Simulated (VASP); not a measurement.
# EuZn (Pm-3m) in VASP: further runs

The runs below take EuZn through single point, with LDA.

All numbers are computed with VASP 6.6.1; they aren't measurements. Logs are shortened: lines on timing, memory, paths and dates and some standing lists are left out, and cuts for length are marked.

### 1 The cell of the first run

It takes space group Pm-3m (No. 221, cubic). Conventional cell: a = 3.649 Å, b = 3.649 Å, c = 3.649 Å, α = 90.00°, β = 90.00°, γ = 90.00°. Eu (site symmetry m-3m) has 8 Zn at 3.16 Å and 6 Eu at 3.65 Å within 4.2 Å. Zn (site symmetry m-3m) has 8 Eu at 3.16 Å and 6 Zn at 3.65 Å within 4.2 Å.

### 2 Single point, LDA, collinear spin, ferromagnetic start (volume scaled by 0.88)

The input, INCAR:

```
SYSTEM = EuZn
PREC = Accurate ; ENCUT = 520
EDIFF = 1E-7 ; ISMEAR = -1
SIGMA = 0.08 ; LREAL = .FALSE.
LASPH = .TRUE. ; NELM = 150
ALGO = Normal ; ISIF = 2
LWAVE = .FALSE. ; LCHARG = .FALSE.
ISPIN = 2 ; MAGMOM = 7 0
LORBIT = 11 ; LMAXMIX = 6
GGA = CA ; NBANDS = 26
```

The input, KPOINTS:

```
Automatic mesh
0
G
  9 9 9
  0 0 0
```

The input, POSCAR:

```
EuZn
1.0
    3.6491453631      0.0000000000      0.0000000000
    0.0000000000      3.6491453631      0.0000000000
    0.0000000000      0.0000000000      3.6491453631
Eu Zn
1 1
Direct
    0.0000000000      0.0000000000      0.0000000000
    0.5000000000      0.5000000000      0.5000000000
```

Potentials or basis: VASP PAW PBE potentials, release 64 (Eu, Zn).

On the command line:

```sh
> cat potpaw_PBE.64/Eu/POTCAR potpaw_PBE.64/Zn/POTCAR > POTCAR
> mpirun -np 1 vasp_std > vasp.out
```

OUTCAR:

```text
SYSTEM = EuZn
   PREC = Accurate
   ENCUT = 520
   EDIFF = 1E-7
   ISMEAR = -1
   LREAL = .FALSE.
   LASPH = .TRUE.
   NELM = 150
   ISIF = 2
   ISPIN = 2
   LORBIT = 11
   GGA = CA

 ion  position               nearest neighbor table
   1  0.000  0.000  0.000-   2 3.16   2 3.16   2 3.16   2 3.16   2 3.16   2 3.16   2 3.16   2 3.16

   2  0.500  0.500  0.500-   1 3.16   1 3.16   1 3.16   1 3.16   1 3.16   1 3.16   1 3.16   1 3.16

  LATTYP: Found a simple cubic cell.
 ALAT       =     3.6491453631

  Lattice vectors:

 A1 = (   3.6491453631,   0.0000000000,   0.0000000000)
 A2 = (   0.0000000000,   3.6491453631,   0.0000000000)
 A3 = (   0.0000000000,   0.0000000000,   3.6491453631)

Analysis of symmetry for initial positions (statically):
=====================================================================
 Subroutine PRICEL returns:
 Original cell was already a primitive cell.

 Routine SETGRP: Setting up the symmetry group for a
 simple cubic supercell.

 Subroutine GETGRP returns: Found 48 space group operations
 (whereof 48 operations were pure point group operations)
 out of a pool of 48 trial point group operations.

The static configuration has the point symmetry O_h .

Analysis of symmetry for dynamics (positions and initial velocities):
=====================================================================
 Subroutine PRICEL returns:
 Original cell was already a primitive cell.

 Routine SETGRP: Setting up the symmetry group for a
 simple cubic supercell.

 Subroutine GETGRP returns: Found 48 space group operations
 (whereof 48 operations were pure point group operations)
 out of a pool of 48 trial point group operations.

The dynamic configuration has the point symmetry O_h .

Analysis of structural, dynamic, and magnetic symmetry:
=====================================================================
 Subroutine PRICEL returns:
 Original cell was already a primitive cell.

 Routine SETGRP: Setting up the symmetry group for a
 simple cubic supercell.

 Subroutine GETGRP returns: Found 48 space group operations
 (whereof 48 operations were pure point group operations)
 out of a pool of 48 trial point group operations.

The overall configuration has the point symmetry O_h .

 Subroutine INISYM returns: Found 48 space group operations
 (whereof 48 operations are pure point group operations),
 and found     1 'primitive' translations

----------------------------------------------------------------------------------------

                                     Primitive cell

  volume of cell :      48.5930

  direct lattice vectors                    reciprocal lattice vectors
     3.649145363  0.000000000  0.000000000     0.274036768  0.000000000  0.000000000
     0.000000000  3.649145363  0.000000000     0.000000000  0.274036768  0.000000000
     0.000000000  0.000000000  3.649145363     0.000000000  0.000000000  0.274036768

  length of vectors
     3.649145363  3.649145363  3.649145363     0.274036768  0.274036768  0.274036768

  position of ions in fractional coordinates (direct lattice)
     0.000000000  0.000000000  0.000000000
     0.500000000  0.500000000  0.500000000

  ion indices of the primitive-cell ions
   primitive index   ion index
                 1           1
                 2           2

----------------------------------------------------------------------------------------

 KPOINTS: Automatic mesh

Automatic generation of k-mesh.
 Grid dimensions read from file:
 generate k-points for:    9    9    9

 Generating k-lattice:

  Cartesian coordinates                     Fractional coordinates (reciprocal lattice)
     0.030448530  0.000000000  0.000000000     0.111111111  0.000000000  0.000000000
     0.000000000  0.030448530  0.000000000     0.000000000  0.111111111  0.000000000
     0.000000000  0.000000000  0.030448530     0.000000000  0.000000000  0.111111111

  Length of vectors
     0.030448530  0.030448530  0.030448530

  Shift w.r.t. Gamma in fractional coordinates (k-lattice)
     0.000000000  0.000000000  0.000000000

 Subroutine IBZKPT returns following result:
 ===========================================

 Found     35 irreducible k-points:

 Following reciprocal coordinates:
            Coordinates               Weight
  0.000000  0.000000  0.000000      1.000000
  0.111111  0.000000  0.000000      6.000000
  0.222222  0.000000  0.000000      6.000000
  0.333333  0.000000  0.000000      6.000000
  0.444444  0.000000  0.000000      6.000000
  0.111111  0.111111  0.000000     12.000000
[... 16 lines left out ...]
  0.333333  0.333333  0.111111     24.000000
  0.444444  0.333333  0.111111     48.000000
 [... further k-points ...]
   k-points           NKPTS =     35   k-points in BZ     NKDIM =     35   number of bands    NBANDS=     26
   number of dos      NEDOS =    301   number of ions     NIONS =      2
   total plane-waves  NPLWV =  21952
   dimension x,y,z NGX =    28 NGY =   28 NGZ =   28
   dimension x,y,z NGXF=    56 NGYF=   56 NGZF=   56
   ions per type =               1   1
   NGX,Y,Z   is equivalent  to a cutoff of  12.76, 12.76, 12.76 a.u.
   NGXF,Y,Z  is equivalent  to a cutoff of  25.51, 25.51, 25.51 a.u.
 SYSTEM =  EuZn
   PREC   = accura    normal or accurate (medium, high low for compatibility)
   ISTART =      0    job   : 0-new  1-cont  2-samecut
   ICHARG =      2    charge: 1-file 2-atom 10-const
   ISPIN  =      2    spin polarized calculation?
   LNONCOLLINEAR =      F non collinear calculations
   LSORBIT =      F    spin-orbit coupling
   LASPH  =      T    aspherical Exc in radial PAW
   ENCUT  =  520.0 eV  38.22 Ry    6.18 a.u.   6.78  6.78  6.78*2*pi/ulx,y,z
   NELM   =    150;   NELMIN=  2; NELMDL= -5     # of ELM steps
   EDIFF  = 0.1E-06   stopping-criterion for ELM
   LREAL  =      F    real-space projection
   EDIFFG = 0.1E-05   stopping-criterion for IOM
   NSW    =      0    number of steps for IOM
   IBRION =     -1    ionic relax: 0-MD 1-quasi-New 2-CG
   NFREE  =      0    steps in history (QN), initial steepest desc. (CG)
   ISIF   =      2    stress and relaxation
   ISYM   =      2    0-nonsym 1-usesym 2-fastsym
   POTIM  = 0.5000    time-step for ionic-motion
   TEBEG  =    0.0;   TEEND  =   0.0 temperature during run
   PSTRESS=    0.0 pullay stress
   NELECT =      29.0000    total number of electrons
   NUPDOWN=      -1.0000    fix difference up-down
   EMIN   =  10.00;   EMAX   =-10.00  energy-range for DOS
   EFERMI =   0.00;   METHOD = LEGACY
   ISMEAR =    -1;   SIGMA  =   0.08  broadening in eV -4-tet -1-fermi 0-gaus
   EFERMI_NEDOS =   21; number of points for ismear=-14 and -15
   IALGO  =     38    algorithm
   IMIX   =      4    mixing-type and parameters
     AMIX     =   0.40;   BMIX     =  1.00
     AMIX_MAG =   1.60;   BMIX_MAG =  1.00
  volume/ion in A,a.u.               =      24.30       163.96
  Fermi-wavevector in a.u.,A,eV,Ry     =   1.378319  2.604645 25.847839  1.899763
  Thomas-Fermi vector in A             =   2.503391
   LORBIT       =     11    0 simple, 1 ext, 2 COOP (PROOUT), +10 PAW based schemes
   GGA     = CA    functional components
   LHFCALC =     F    Hartree Fock is set to
   AEXX    =    0.0000 exact exchange contribution
   IVDW    =     0    specifies the selected vdW correction
   LEPSILON=     F    determine dielectric tensor
   LRPA    =     F    only Hartree local field effects (RPA)
 spin polarized calculation
  energy-cutoff  :      520.00
  volume of cell :       48.59
 maximum number of plane-waves:      1357
 NGX is ok and might be reduce to    28
   NGX = 13   NGY = 13   NGZ = 13

 number of electron      28.9999970 magnetization       6.9747148

 Free energy of the ion-electron system (eV)
  ---------------------------------------------------
  ext. energy  EPLUGINS =         0.00000000
  ---------------------------------------------------
  free energy    TOTEN  =       -13.90576256 eV

  energy without entropy =      -13.84826193  energy(sigma->0) =      -13.87701225

 E-fermi :   2.4970     XC(G=0): -10.7002

 val. band max:        2.4901454332   @ k =   0.4444   0.4444   0.1111
 cond. band min:       2.5022615874   @ k =   0.2222   0.1111   0.1111
 fundamental gap:      0.0121161542
 Fermi energy:         2.4970024030

 spin component 1

 k-point     1 :       0.0000    0.0000    0.0000
  band No.  band energies     occupation
      1     -38.6106      1.00000
      2     -17.3068      1.00000
      3     -17.3068      1.00000
      4     -17.3068      1.00000
      5      -4.7237      1.00000
      6      -4.7237      1.00000
[... 18 lines left out ...]
     25       7.5160      0.00000
     26      10.8630      0.00000
[... 644 lines left out ...]
      4     -17.2837      1.00000
      5      -4.6827      1.00000
      6      -4.6341      1.00000
[... 18 lines left out ...]
     25      10.5114      0.00000
     26      11.6674      0.00000

 [... further k-points ...]

 spin component 2

 k-point     1 :       0.0000    0.0000    0.0000
  band No.  band energies     occupation
      1     -35.8518      1.00000
      2     -15.2173      1.00000
      3     -15.2173      1.00000
      4     -15.2173      1.00000
      5      -4.7029      1.00000
      6      -4.7029      1.00000
[... 18 lines left out ...]
     25       8.5601      0.00000
     26      11.3729      0.00000
[... 644 lines left out ...]
      4     -15.1864      1.00000
      5      -4.6613      1.00000
      6      -4.6155      1.00000
[... 18 lines left out ...]
     25      11.4025      0.00000
     26      12.4128      0.00000

 [... further k-points ...]
[... 5 lines left out ...]
  --------------------------------------------------------------------------------------
  -------------------------------------------------------------------------------------
  Total       -0.7228881     -0.7228881     -0.7228881      0.0000000      0.0000000     -0.0000000
  in kB      -23.8346171    -23.8346171    -23.8346171      0.0000000      0.0000000     -0.0000000
  external PRESSURE =     -23.8346171 kB  Pullay stress =       0.0000000 kB

 VOLUME and BASIS-vectors are now :
 -----------------------------------------------------------------------------
  energy-cutoff  :      520.00
  volume of cell :       48.59
      direct lattice vectors                 reciprocal lattice vectors
     3.649145363  0.000000000  0.000000000     0.274036768  0.000000000  0.000000000
     0.000000000  3.649145363  0.000000000     0.000000000  0.274036768  0.000000000
     0.000000000  0.000000000  3.649145363     0.000000000  0.000000000  0.274036768

 POSITION                                       TOTAL-FORCE (eV/Angst)
 -----------------------------------------------------------------------------------
      0.00000      0.00000      0.00000         0.000000      0.000000      0.000000
      1.82457      1.82457      1.82457         0.000000      0.000000      0.000000
 -----------------------------------------------------------------------------------
    total drift:                                0.000000      0.000000      0.000000

  FREE ENERGIE OF THE ION-ELECTRON SYSTEM (eV)
  ---------------------------------------------------
  free  energy   TOTEN  =       -13.9057625614 eV

  energy  without entropy=      -13.8482619308  energy(sigma->0) =      -13.87701225

 total charge

# of ion       s       p       d       f       tot
--------------------------------------------------
    1        2.066   5.665   0.410   6.559  14.699
    2        0.729   0.360   9.696   0.000  10.786
--------------------------------------------------
tot          2.795   6.025  10.106   6.559  25.486

 magnetization (x)

# of ion       s       p       d       f       tot
--------------------------------------------------
    1       -0.000  -0.076   0.093   6.536   6.553
    2       -0.014   0.025   0.005   0.000   0.017
--------------------------------------------------
tot         -0.014  -0.051   0.098   6.536   6.569
```

It took 89 s on 1 thread of AMD EPYC 7R43 (Zen 3), shared host; peak memory 0.17 GiB.

What came out:

| Quantity | Value |
| --- | --- |
| Free energy | -13.9058 eV |
| Pressure | -2.4 GPa |
| Band gap on the k mesh | zero (filled and empty bands overlap) |
| Net moment | 6.97 μB per cell |
| Site moments | Eu +6.55; Zn +0.02 μB |
| Valence electrons inside the program's atomic spheres | Eu 14.70; Zn 10.79 |

Levels at points of the mesh, in eV from the Fermi level:
Spin up:
```tsv
k point	band 14	band 15	band 16	band 17	band 18	band 19	band 20	band 21	band 22	band 23
(0.00, 0.00, 0.00)	-0.44	-0.44	-0.44	-0.36	0.13	0.13	4.92	4.92	4.92	5.02
```
Spin down:
| k point | band 9 | band 10 | band 11 | band 12 | band 13 | band 14 |
| --- | --- | --- | --- | --- | --- | --- |
| (0.00, 0.00, 0.00) | -7.04 | -6.48 | 0.81 | 0.81 | 3.40 | 3.40 |

Caveat: the cell differs from its parent crystal (volume scaled by 0.88); the PAW data sets were made with another functional, which shifts forces and pressure a little; spin-orbit coupling is left out, which moves the levels of the heavy elements; without U or exact exchange the f levels are misplaced, which can shift volumes.

### 3 Single point, LDA, collinear spin, ferromagnetic start (volume scaled by 0.94)

The input, INCAR:

```
PREC = Accurate
ENCUT = 520
EDIFF = 1E-7
ISMEAR = -1
SIGMA = 0.08
LREAL = F
LASPH = T
NELM = 150
ALGO = Normal
ISIF = 2
LWAVE = F
LCHARG = F
ISPIN = 2
MAGMOM = 7 0
LORBIT = 11
LMAXMIX = 6
GGA = CA
NBANDS = 26
```

The input, KPOINTS:

```
Automatic mesh
0
Gamma
  9 9 9
```

The input, POSCAR:

```
EuZn
1.0
    3.7302639020      0.0000000000      0.0000000000
    0.0000000000      3.7302639020      0.0000000000
    0.0000000000      0.0000000000      3.7302639020
Eu Zn
1 1
Direct
    0.0000000000      0.0000000000      0.0000000000
    0.5000000000      0.5000000000      0.5000000000
```

Potentials or basis: VASP PAW PBE potentials, release 64 (Eu, Zn).

On the command line:

```sh
> cat potpaw_PBE.64/Eu/POTCAR potpaw_PBE.64/Zn/POTCAR > POTCAR
> mpirun -np 1 vasp_std > vasp.out
```

Run time: 1.8 min. Hardware: 1 thread of AMD EPYC 7R43 (Zen 3), shared host; peak memory 0.17 GiB.

Results (log left out):

```
Free energy                                           : -13.8345 eV
Pressure                                              : -4.5 GPa
Band gap on the k mesh                                : zero (filled and empty bands overlap)
Net moment                                            : 6.99 μB per cell
Site moments                                          : Eu +6.57; Zn +0.01 μB
Valence electrons inside the program's atomic spheres : Eu 14.67; Zn 10.75
```

Levels at points of the mesh, in eV from the Fermi level:
Spin up:
| k point | band 15 | band 16 | band 17 | band 18 | band 19 | band 20 | band 21 | band 22 |
| --- | --- | --- | --- | --- | --- | --- | --- | --- |
| (0.00, 0.00, 0.00) | -0.43 | -0.43 | -0.36 | 0.21 | 0.21 | 4.64 | 4.64 | 4.64 |
Spin down:
```tsv
k point	band 9	band 10	band 11	band 12	band 13	band 14
(0.00, 0.00, 0.00)	-6.98	-6.28	0.87	0.87	3.38	3.38
```

Caveat: the cell differs from its parent crystal (volume scaled by 0.94); the PAW data sets were made with another functional, which shifts forces and pressure a little; spin-orbit coupling is left out, which moves the levels of the heavy elements; without U or exact exchange the f levels are misplaced, which can shift volumes.

### 4 Single point, LDA, collinear spin, ferromagnetic start

This run uses another cell than the first one, of 27.61 Å³/atom, 1.136 times its volume.

The input, INCAR:

```
SYSTEM = EuZn
  PREC = Accurate
  ENCUT = 520
  EDIFF = 1E-7
  ISMEAR = -1
  SIGMA = 0.08
  LREAL = .False.
  LASPH = .True.
  NELM = 150
  ALGO = Normal
  ISIF = 2
  LWAVE = .False.
  LCHARG = .False.
  ISPIN = 2
  MAGMOM = 7 0
  LORBIT = 11
  LMAXMIX = 6
  GGA = CA
  NBANDS = 26
```

The input, KPOINTS:

```
regular mesh
0
Gamma
  9 9 9
  0 0 0
```

The input, POSCAR:

```
EuZn
1.0
    3.8080000000      0.0000000000      0.0000000000
    0.0000000000      3.8080000000      0.0000000000
    0.0000000000      0.0000000000      3.8080000000
Eu Zn
1 1
Direct
    0.0000000000      0.0000000000      0.0000000000
    0.5000000000      0.5000000000      0.5000000000
```

On the command line:

```sh
> cat potpaw_PBE.64/Eu/POTCAR potpaw_PBE.64/Zn/POTCAR > POTCAR
> mpirun -np 1 vasp_std > vasp.out
```

It took 95 s on 1 thread of AMD EPYC 7R43 (Zen 3), shared host; peak memory 0.18 GiB.

It converged, with:

```yaml
Free_energy: -13.7273 eV
Pressure: -5.8 GPa
Band_gap_on_the_k_mesh: zero (filled and empty bands overlap)
Net_moment: 7.01 μB per cell
Site_moments: Eu +6.58; Zn +0.01 μB
Valence_electrons_inside_the_program's_atomic_spheres: Eu 14.66; Zn 10.72
```

Levels at points of the mesh, in eV from the Fermi level:
Spin up:
```tsv
k point	band 15	band 16	band 17	band 18	band 19	band 20	band 21	band 22
(0.00, 0.00, 0.00)	-0.42	-0.42	-0.36	0.27	0.27	4.39	4.39	4.39
```
Spin down:
| k point | band 8 | band 9 | band 10 | band 11 | band 12 | band 13 | band 14 | band 15 |
| --- | --- | --- | --- | --- | --- | --- | --- | --- |
| (0.00, 0.00, 0.00) | -6.94 | -6.94 | -6.09 | 0.92 | 0.92 | 3.35 | 3.35 | 3.35 |

Caveat: the PAW data sets were made with another functional, which shifts forces and pressure a little; spin-orbit coupling is left out, which moves the levels of the heavy elements; without U or exact exchange the f levels are misplaced, which can shift volumes.

### 5 Single point, LDA, collinear spin, ferromagnetic start (volume scaled by 1.06)

The input, INCAR:

```
ALGO = Normal
EDIFF = 1E-7
ENCUT = 520
GGA = CA
ISIF = 2
ISMEAR = -1
ISPIN = 2
LASPH = T
LCHARG = T
LELF = T
LMAXMIX = 6
LORBIT = 11
LREAL = F
LVHAR = T
LWAVE = F
MAGMOM = 7 0
NBANDS = 26
NELM = 150
PREC = Accurate
SIGMA = 0.08
```

The input, KPOINTS:

```
k-points
0
Gamma
  9 9 9
```

The input, POSCAR:

```
EuZn
1.0
    3.8826856278      0.0000000000      0.0000000000
    0.0000000000      3.8826856278      0.0000000000
    0.0000000000      0.0000000000      3.8826856278
Eu Zn
1 1
Direct
    0.0000000000      0.0000000000      0.0000000000
    0.5000000000      0.5000000000      0.5000000000
```

On the command line:

```sh
> cat potpaw_PBE.64/Eu/POTCAR potpaw_PBE.64/Zn/POTCAR > POTCAR
> mpirun -np 1 vasp_std > vasp.out
```

It took 2 min on 1 thread of AMD EPYC 7R43 (Zen 3), shared host; peak memory 0.19 GiB.

The run converged. Its results:

| Quantity | Value |
| --- | --- |
| Free energy | -13.5966 eV |
| Pressure | -6.8 GPa |
| Band gap on the k mesh | zero (filled and empty bands overlap) |
| Net moment | 7.04 μB per cell |
| Site moments | Eu +6.60; Zn +0.01 μB |
| Valence electrons inside the program's atomic spheres | Eu 14.64; Zn 10.70 |

Levels at points of the mesh, in eV from the Fermi level:
Spin up:
| k point | band 14 | band 15 | band 16 | band 17 | band 18 | band 19 | band 20 | band 21 | band 22 | band 23 |
| --- | --- | --- | --- | --- | --- | --- | --- | --- | --- | --- |
| (0.00, 0.00, 0.00) | -0.42 | -0.42 | -0.42 | -0.37 | 0.32 | 0.32 | 4.17 | 4.17 | 4.17 | 4.32 |
Spin down:
```csv
k point,band 8,band 9,band 10,band 11,band 12,band 13,band 14,band 15
"(0.00, 0.00, 0.00)",-6.91,-6.91,-5.93,0.97,0.97,3.32,3.32,3.32
```

Caveat: the cell differs from its parent crystal (volume scaled by 1.06); the PAW data sets were made with another functional, which shifts forces and pressure a little; spin-orbit coupling is left out, which moves the levels of the heavy elements; without U or exact exchange the f levels are misplaced, which can shift volumes.

### 6 Overview

| cell | gap on the mesh (eV) | pressure (GPa) | moment (μB) |
| --- | --- | --- | --- |
| a = 3.649 Å, 2 atoms | none | -2.4 | 6.97 |
| a = 3.730 Å, 2 atoms | none | -4.5 | 6.99 |
| a = 3.808 Å, 2 atoms | none | -5.8 | 7.01 |
| a = 3.883 Å, 2 atoms | none | -6.8 | 7.04 |

Alike in all rows: task single point; level LDA; potentials or basis VASP PAW PBE potentials, release 64 (Eu, Zn); spin collinear, ferromagnetic start; k mesh 9 × 9 × 9; cutoff (eV) 520; smearing fermi-dirac 0.08 eV.

Caveats: the PAW data sets were made with another functional, which shifts forces and pressure a little; spin-orbit coupling is left out, which moves the levels of the heavy elements; without U or exact exchange the f levels are misplaced, which can shift volumes.

Total energies depend on the potentials used, so only differences within one code and one set of settings carry meaning.
